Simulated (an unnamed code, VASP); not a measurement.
## Cross-check of GeSe (Pnma) between VASP and the unnamed code

Aim: how closely do two programs agree when they are given the same cell, functional and k mesh? The two relaxations start from unlike cells of this crystal (the structure described is the unnamed code's start), so only their ends are compared.

Program: the unnamed code. Level of theory: plane waves, with VASP 6.6.1 beside it; PBEsol. Results are calculated unless marked as measured.

**1. The starting structure**

The structure is orthorhombic, space group Pnma (No. 62). The conventional cell has a = 11.256 Å, b = 3.787 Å, c = 4.664 Å, α = 90.00°, β = 90.00°, γ = 90.00°. Nearest to Ge lie 3 Se at 2.56 Å. Nearest to Se lie 3 Ge at 2.56 Å. Farther neighbours and most contacts between anions are not listed.

**2. VASP: relaxation of cell and atoms, PBEsol**

The relaxed volume is the usual yardstick between codes: in a stiff, nearly cubic crystal its relative difference is about their pressure difference at one cell divided by the bulk modulus.

Lines of VASP's logs that name or quote its potential files are left out.

The input, INCAR:

```
SYSTEM = GeSe
PREC = Accurate
ENCUT = 500
EDIFF = 1E-07
NELM = 120
ISMEAR = -1
SIGMA = 0.01
LREAL = .FALSE.
ALGO = Normal
GGA = PS
NBANDS = 49
LORBIT = 11
LWAVE = .FALSE.
LCHARG = .FALSE.
ISIF = 3
IBRION = 2
NSW = 80
EDIFFG = -0.005
LASPH = .TRUE.
GGA_COMPAT = .FALSE.
NELMIN = 4
EFERMI = MIDGAP
KPAR = 2
```

The input, POSCAR:

```
GeSe
1.0
   10.7397658839      0.0000000000      0.0000000000
    0.0000000000      3.8558659938      0.0000000000
    0.0000000000      0.0000000000      4.2632120203
Ge Se
4 4
Direct
    0.1200275053      0.2500000000      0.1044655631
    0.8799724947      0.7500000000      0.8955342225
    0.3799725392      0.7500000000      0.6044655631
    0.6200274608      0.2500000000      0.3955342225
    0.8560611416      0.2500000000      0.4949257239
    0.1439388584      0.7500000000      0.5050742761
    0.6439388140      0.7500000000      0.9949257239
    0.3560611860      0.2500000000      0.0050742761
```

The input, KPOINTS:

```
Automatic mesh
0
Gamma
3 7 6
0 0 0
```

The projector-augmented-wave data sets are Ge_d and Se (PBE family, release 64).

Run with:

```
mpirun -np 2 vasp_std
```

Numbers of over 12 decimals in the logs are rounded to 6 here.

The program printed:

```text
[banner, memory and clock lines left out]
running    2 mpi-ranks, on    1 nodes
 distrk:  each k-point on    1 cores,    2 groups
 distr:  one band on    1 cores,    1 groups

 POSCAR found type information on POSCAR GeSe
 POSCAR found :  2 types and       8 ions
|                                                                             |
|               ----> ADVICE to this user running VASP <----                  |
|                                                                             |
|     You enforced a specific xc type in the INCAR file but a different       |
|     [... a line on the potential file left out ...]
|     I HOPE YOU KNOW WHAT YOU ARE DOING!                                     |
|                                                                             |

 LDA part: xc-table for (Slater+PW92), standard interpolation
 POSCAR, INCAR and KPOINTS ok, starting setup
 FFT: planning ... GRIDC
 FFT: planning ... GRID_SOFT
 FFT: planning ... GRID
 WAVECAR not read
 entering main loop
       N       E                     dE             d eps       ncg     rms          rms(c)
DAV:   1     0.897669702425E+03    0.89767E+03   -0.35532E+04  3980   0.347E+03
DAV:   2     0.141536025088E+03   -0.75613E+03   -0.72570E+03  3136   0.948E+02
DAV:   3    -0.231724197994E+02   -0.16471E+03   -0.15726E+03  3550   0.225E+02
DAV:   4    -0.368989179189E+02   -0.13726E+02   -0.13418E+02  3820   0.709E+01
DAV:   5    -0.373334755067E+02   -0.43456E+00   -0.43251E+00  3613   0.132E+01    0.684E+00
DAV:   6    -0.370263885117E+02    0.30709E+00   -0.58392E-01  4395   0.485E+00    0.419E+00
DAV:   7    -0.369956393104E+02    0.30749E-01   -0.26957E-01  4206   0.218E+00    0.836E-01
DAV:   8    -0.369902452685E+02    0.53940E-02   -0.34222E-02  4227   0.146E+00    0.219E-01
DAV:   9    -0.369904045867E+02   -0.15932E-03   -0.35945E-03  3724   0.387E-01    0.779E-02
DAV:  10    -0.369904137598E+02   -0.91730E-05   -0.26184E-04  3835   0.941E-02    0.307E-02
DAV:  11    -0.369904234585E+02   -0.96987E-05   -0.36115E-05  3941   0.397E-02    0.100E-02
DAV:  12    -0.369904198198E+02    0.36387E-05   -0.12146E-05  4205   0.233E-02    0.356E-03
DAV:  13    -0.369904197455E+02    0.74289E-07   -0.15157E-06  3397   0.822E-03    0.874E-04
DAV:  14    -0.369904197354E+02    0.10094E-07   -0.10896E-07  2394   0.190E-03
   1 F= -.36990420E+02 E0= -.36990420E+02  d E =-.369904E+02
[... from here on, the cycles between the ionic steps are left out ...]
   2 F= -.36990447E+02 E0= -.36990447E+02  d E =-.277393E-04
   3 F= -.36990448E+02 E0= -.36990448E+02  d E =-.280484E-04
   4 F= -.36990484E+02 E0= -.36990484E+02  d E =-.366233E-04
   5 F= -.36990532E+02 E0= -.36990532E+02  d E =-.845091E-04
   6 F= -.36990558E+02 E0= -.36990558E+02  d E =-.258235E-04
   7 F= -.36990559E+02 E0= -.36990559E+02  d E =-.269209E-04
   8 F= -.36990588E+02 E0= -.36990588E+02  d E =-.283213E-04
   9 F= -.36990589E+02 E0= -.36990589E+02  d E =-.295096E-04
  10 F= -.36990591E+02 E0= -.36990591E+02  d E =-.313483E-04
  11 F= -.36990591E+02 E0= -.36990591E+02  d E =-.322744E-04
  12 F= -.36990606E+02 E0= -.36990606E+02  d E =-.146906E-04
  13 F= -.36990607E+02 E0= -.36990607E+02  d E =-.153289E-04
 curvature:  -2.29 expect dE=-0.306E-04 dE for cont linesearch -0.107E-07
 trial: gam= 0.68149 g(F)=  0.825E-05 g(S)=  0.510E-05 ort =-0.552E-06 (trialstep = 0.143E+01)
 search vector abs. value=  0.429E-04
 bond charge predicted
       N       E                     dE             d eps       ncg     rms          rms(c)
DAV:   1    -0.369906324625E+02   -0.25694E-04   -0.13244E-02  3887   0.610E-01    0.338E-02
DAV:   2    -0.369906347806E+02   -0.23181E-05   -0.29191E-04  4139   0.131E-01    0.193E-02
DAV:   3    -0.369906253442E+02    0.94365E-05   -0.21440E-05  4472   0.413E-02    0.699E-03
DAV:   4    -0.369906243158E+02    0.10283E-05   -0.47286E-06  3646   0.150E-02    0.220E-03
DAV:   5    -0.369906241017E+02    0.21415E-06   -0.41369E-07  3014   0.543E-03    0.797E-04
DAV:   6    -0.369906240596E+02    0.42091E-07   -0.58935E-08  1767   0.187E-03
  14 F= -.36990624E+02 E0= -.36990624E+02  d E =-.172425E-04
 ZBRENT: can't locate minimum, use default step
 trial-energy change:   -0.000017  1 .order   -0.000017   -0.000019   -0.000015
 step:   5.7319(harm=  6.8416)  dis= 0.00312  next Energy=   -36.990651 (dE=-0.444E-04)
 reached required accuracy - stopping structural energy minimisation
```

Parts of OUTCAR (step 2):

```text
ion  position               nearest neighbor table
   1  0.120  0.250  0.104-   8 2.57   6 2.59   6 2.59
   2  0.880  0.750  0.896-   7 2.57   5 2.59   5 2.59
   3  0.380  0.750  0.604-   6 2.57   8 2.59   8 2.59
   4  0.620  0.250  0.396-   5 2.57   7 2.59   7 2.59
   5  0.856  0.250  0.495-   4 2.57   2 2.59   2 2.59
   6  0.144  0.750  0.505-   3 2.57   1 2.59   1 2.59
   7  0.644  0.750  0.995-   2 2.57   4 2.59   4 2.59
   8  0.356  0.250  0.005-   1 2.57   3 2.59   3 2.59

  LATTYP: Found a simple orthorhombic cell.
 ALAT       =     3.8558659938
 B/A-ratio  =     1.1056432011
 C/A-ratio  =     2.7853057915

 Subroutine GETGRP returns: Found  8 space group operations
 (whereof  2 operations were pure point group operations)

The static configuration has the point symmetry S_2 .
 The point group associated with its full space group is D_2h.

 Found     32 irreducible k-points:

   k-points           NKPTS =     32   k-points in BZ     NKDIM =     32   number of bands    NBANDS=     49

   dimension x,y,z NGX =    80 NGY =   28 NGZ =   32
   dimension x,y,z NGXF=   160 NGYF=   56 NGZF=   64

   ENCUT  =  500.0 eV  36.75 Ry    6.06 a.u.  19.58  7.03  7.77*2*pi/ulx,y,z

   NELECT =      80.0000    total number of electrons

 k-points in reciprocal lattice and weights: Automatic mesh
   0.00000000  0.00000000  0.00000000       0.008
   0.33333333  0.00000000  0.00000000       0.016
   0.00000000  0.14285714  0.00000000       0.016
   0.33333333  0.14285714  0.00000000       0.032
   0.00000000  0.28571429  0.00000000       0.016
   0.33333333  0.28571429  0.00000000       0.032
   0.00000000  0.42857143  0.00000000       0.016
   0.33333333  0.42857143  0.00000000       0.032
   0.00000000  0.00000000  0.16666667       0.016
[...]
0.00000000  0.42857143  0.50000000       0.016
   0.33333333  0.42857143  0.50000000       0.032

 average (electrostatic) potential at core
       1 -74.2847       2 -74.2847       3 -74.2847       4 -74.2847       5 -53.5275
       6 -53.5275       7 -53.5275       8 -53.5275

 E-fermi :   4.9521

 k-point     1 :       0.0000    0.0000    0.0000
  band No.  band energies     occupation
    ...
     36       2.7827      2.00000
     37       3.1827      2.00000
     38       3.4228      2.00000
     39       3.8223      2.00000
     40       4.3729      2.00000
     41       5.1277      0.00000
     42       7.3985      0.00000
     43       7.4094      0.00000
     44       7.4259      0.00000
     45       7.7755      0.00000
    ...

 k-point     2 :       0.3333    0.0000    0.0000
  band No.  band energies     occupation
    ...
     36       2.5759      2.00000
     37       2.5989      2.00000
     38       3.0069      2.00000
     39       4.0476      2.00000
     40       4.3120      2.00000
     41       6.3916      0.00000
     42       7.0256      0.00000
     43       7.0895      0.00000
     44       7.6021      0.00000
     45       8.1212      0.00000
    ...

 k-point     3 :       0.0000    0.1429    0.0000
  band No.  band energies     occupation
    ...
     36       2.8684      2.00000
     37       2.9417      2.00000
     38       3.7309      2.00000
     39       3.8808      2.00000
     40       4.1986      2.00000
     41       5.2910      0.00000
     42       7.0209      0.00000
     43       7.4510      0.00000
     44       7.8767      0.00000
     45       7.8859      0.00000
    ...

  Total        0.0193502      0.0041860      0.0069613      0.0000000      0.0000000      0.0000000
  in kB        0.1759548      0.0380637      0.0633007      0.0000000      0.0000000      0.0000000
  external PRESSURE =       0.0924398 kB  Pullay stress =       0.0000000 kB

  energy-cutoff  :      500.00
  volume of cell :      176.20
      direct lattice vectors                 reciprocal lattice vectors
    10.743113551  0.000000000  0.000000000     0.093082885  0.000000000  0.000000000
     0.000000000  3.861471069 -0.000000000     0.000000000  0.258968663  0.000000000
     0.000000000 -0.000000000  4.247290149     0.000000000  0.000000000  0.235444240

 POSITION                                       TOTAL-FORCE (eV/Angst)
 -----------------------------------------------------------------------------------
      1.29242      0.96537      0.44283         0.002702     -0.000000      0.003705
      9.45069      2.89610      3.80446        -0.002702      0.000000     -0.003705
      4.07913      2.89610      2.56647        -0.002702     -0.000000      0.003705
      6.66398      0.96537      1.68082         0.002702      0.000000     -0.003705
      9.19899      0.96537      2.09563         0.002320     -0.000000      0.002195
      1.54412      2.89610      2.15166        -0.002320      0.000000     -0.002195
      6.91568      2.89610      4.21927        -0.002320     -0.000000      0.002195
      3.82744      0.96537      0.02802         0.002320      0.000000     -0.002195
 -----------------------------------------------------------------------------------
    total drift:                                0.000859      0.000000     -0.000105

  FREE ENERGIE OF THE ION-ELECTRON SYSTEM (eV)
  ---------------------------------------------------
  free  energy   TOTEN  =       -36.9906240596 eV

  energy  without entropy=      -36.9906240594  energy(sigma->0) =      -36.99062406

 reached required accuracy - stopping structural energy minimisation

 total charge
# of ion       s       p       d       tot
------------------------------------------
    1        1.310   0.803  10.029  12.142
    2        1.310   0.803  10.029  12.142
    3        1.310   0.803  10.029  12.142
    4        1.310   0.803  10.029  12.142
    5        1.477   2.300   0.037   3.815
    6        1.477   2.300   0.037   3.815
    7        1.477   2.300   0.037   3.815
    8        1.477   2.300   0.037   3.815
--------------------------------------------------
tot         11.147  12.413  40.266  63.826

[... 3 further parts left out ...]
```

CONTCAR:

```
GeSe
   1.00000000000000
    10.7431135512126605    0.0000000000000000    0.0000000000000000
     0.0000000000000000    3.8614710689811154   -0.0000000000000002
     0.0000000000000000   -0.0000000000000000    4.2472901494334909
  Ge              Se
     4     4
Direct
     0.1203024421171751    0.2500000000000000    0.1042611902694159
     0.8796975578828249    0.7500000000000000    0.8957385953305805
     0.3796976023828233    0.7500000000000000    0.6042611902694159
     0.6203023976171768    0.2500000000000000    0.3957385953305807
     0.8562688626597769    0.2500000000000000    0.4934031774554618
     0.1437311373402231    0.7500000000000000    0.5065968225445383
     0.6437310929402266    0.7500000000000000    0.9934031774554617
     0.3562689070597735    0.2500000000000000    0.0065968225445381
```

[end of part 1 of 2]

[Lines on the potential files, build, host, timing and source positions are cut from VASP's logs without a mark.]

[Logs are printed without paths, hosts, clocks, repeated set-up lines and the standing remarks that a program may print on its own settings, such as how far it seeks lower states.]

[Hosts, paths, dates, database ids (printed as entryN), source tags and the programs' standing remarks are cut or masked in the printed files.]

[VASP runs that did not converge can be left out without a line of their own.]
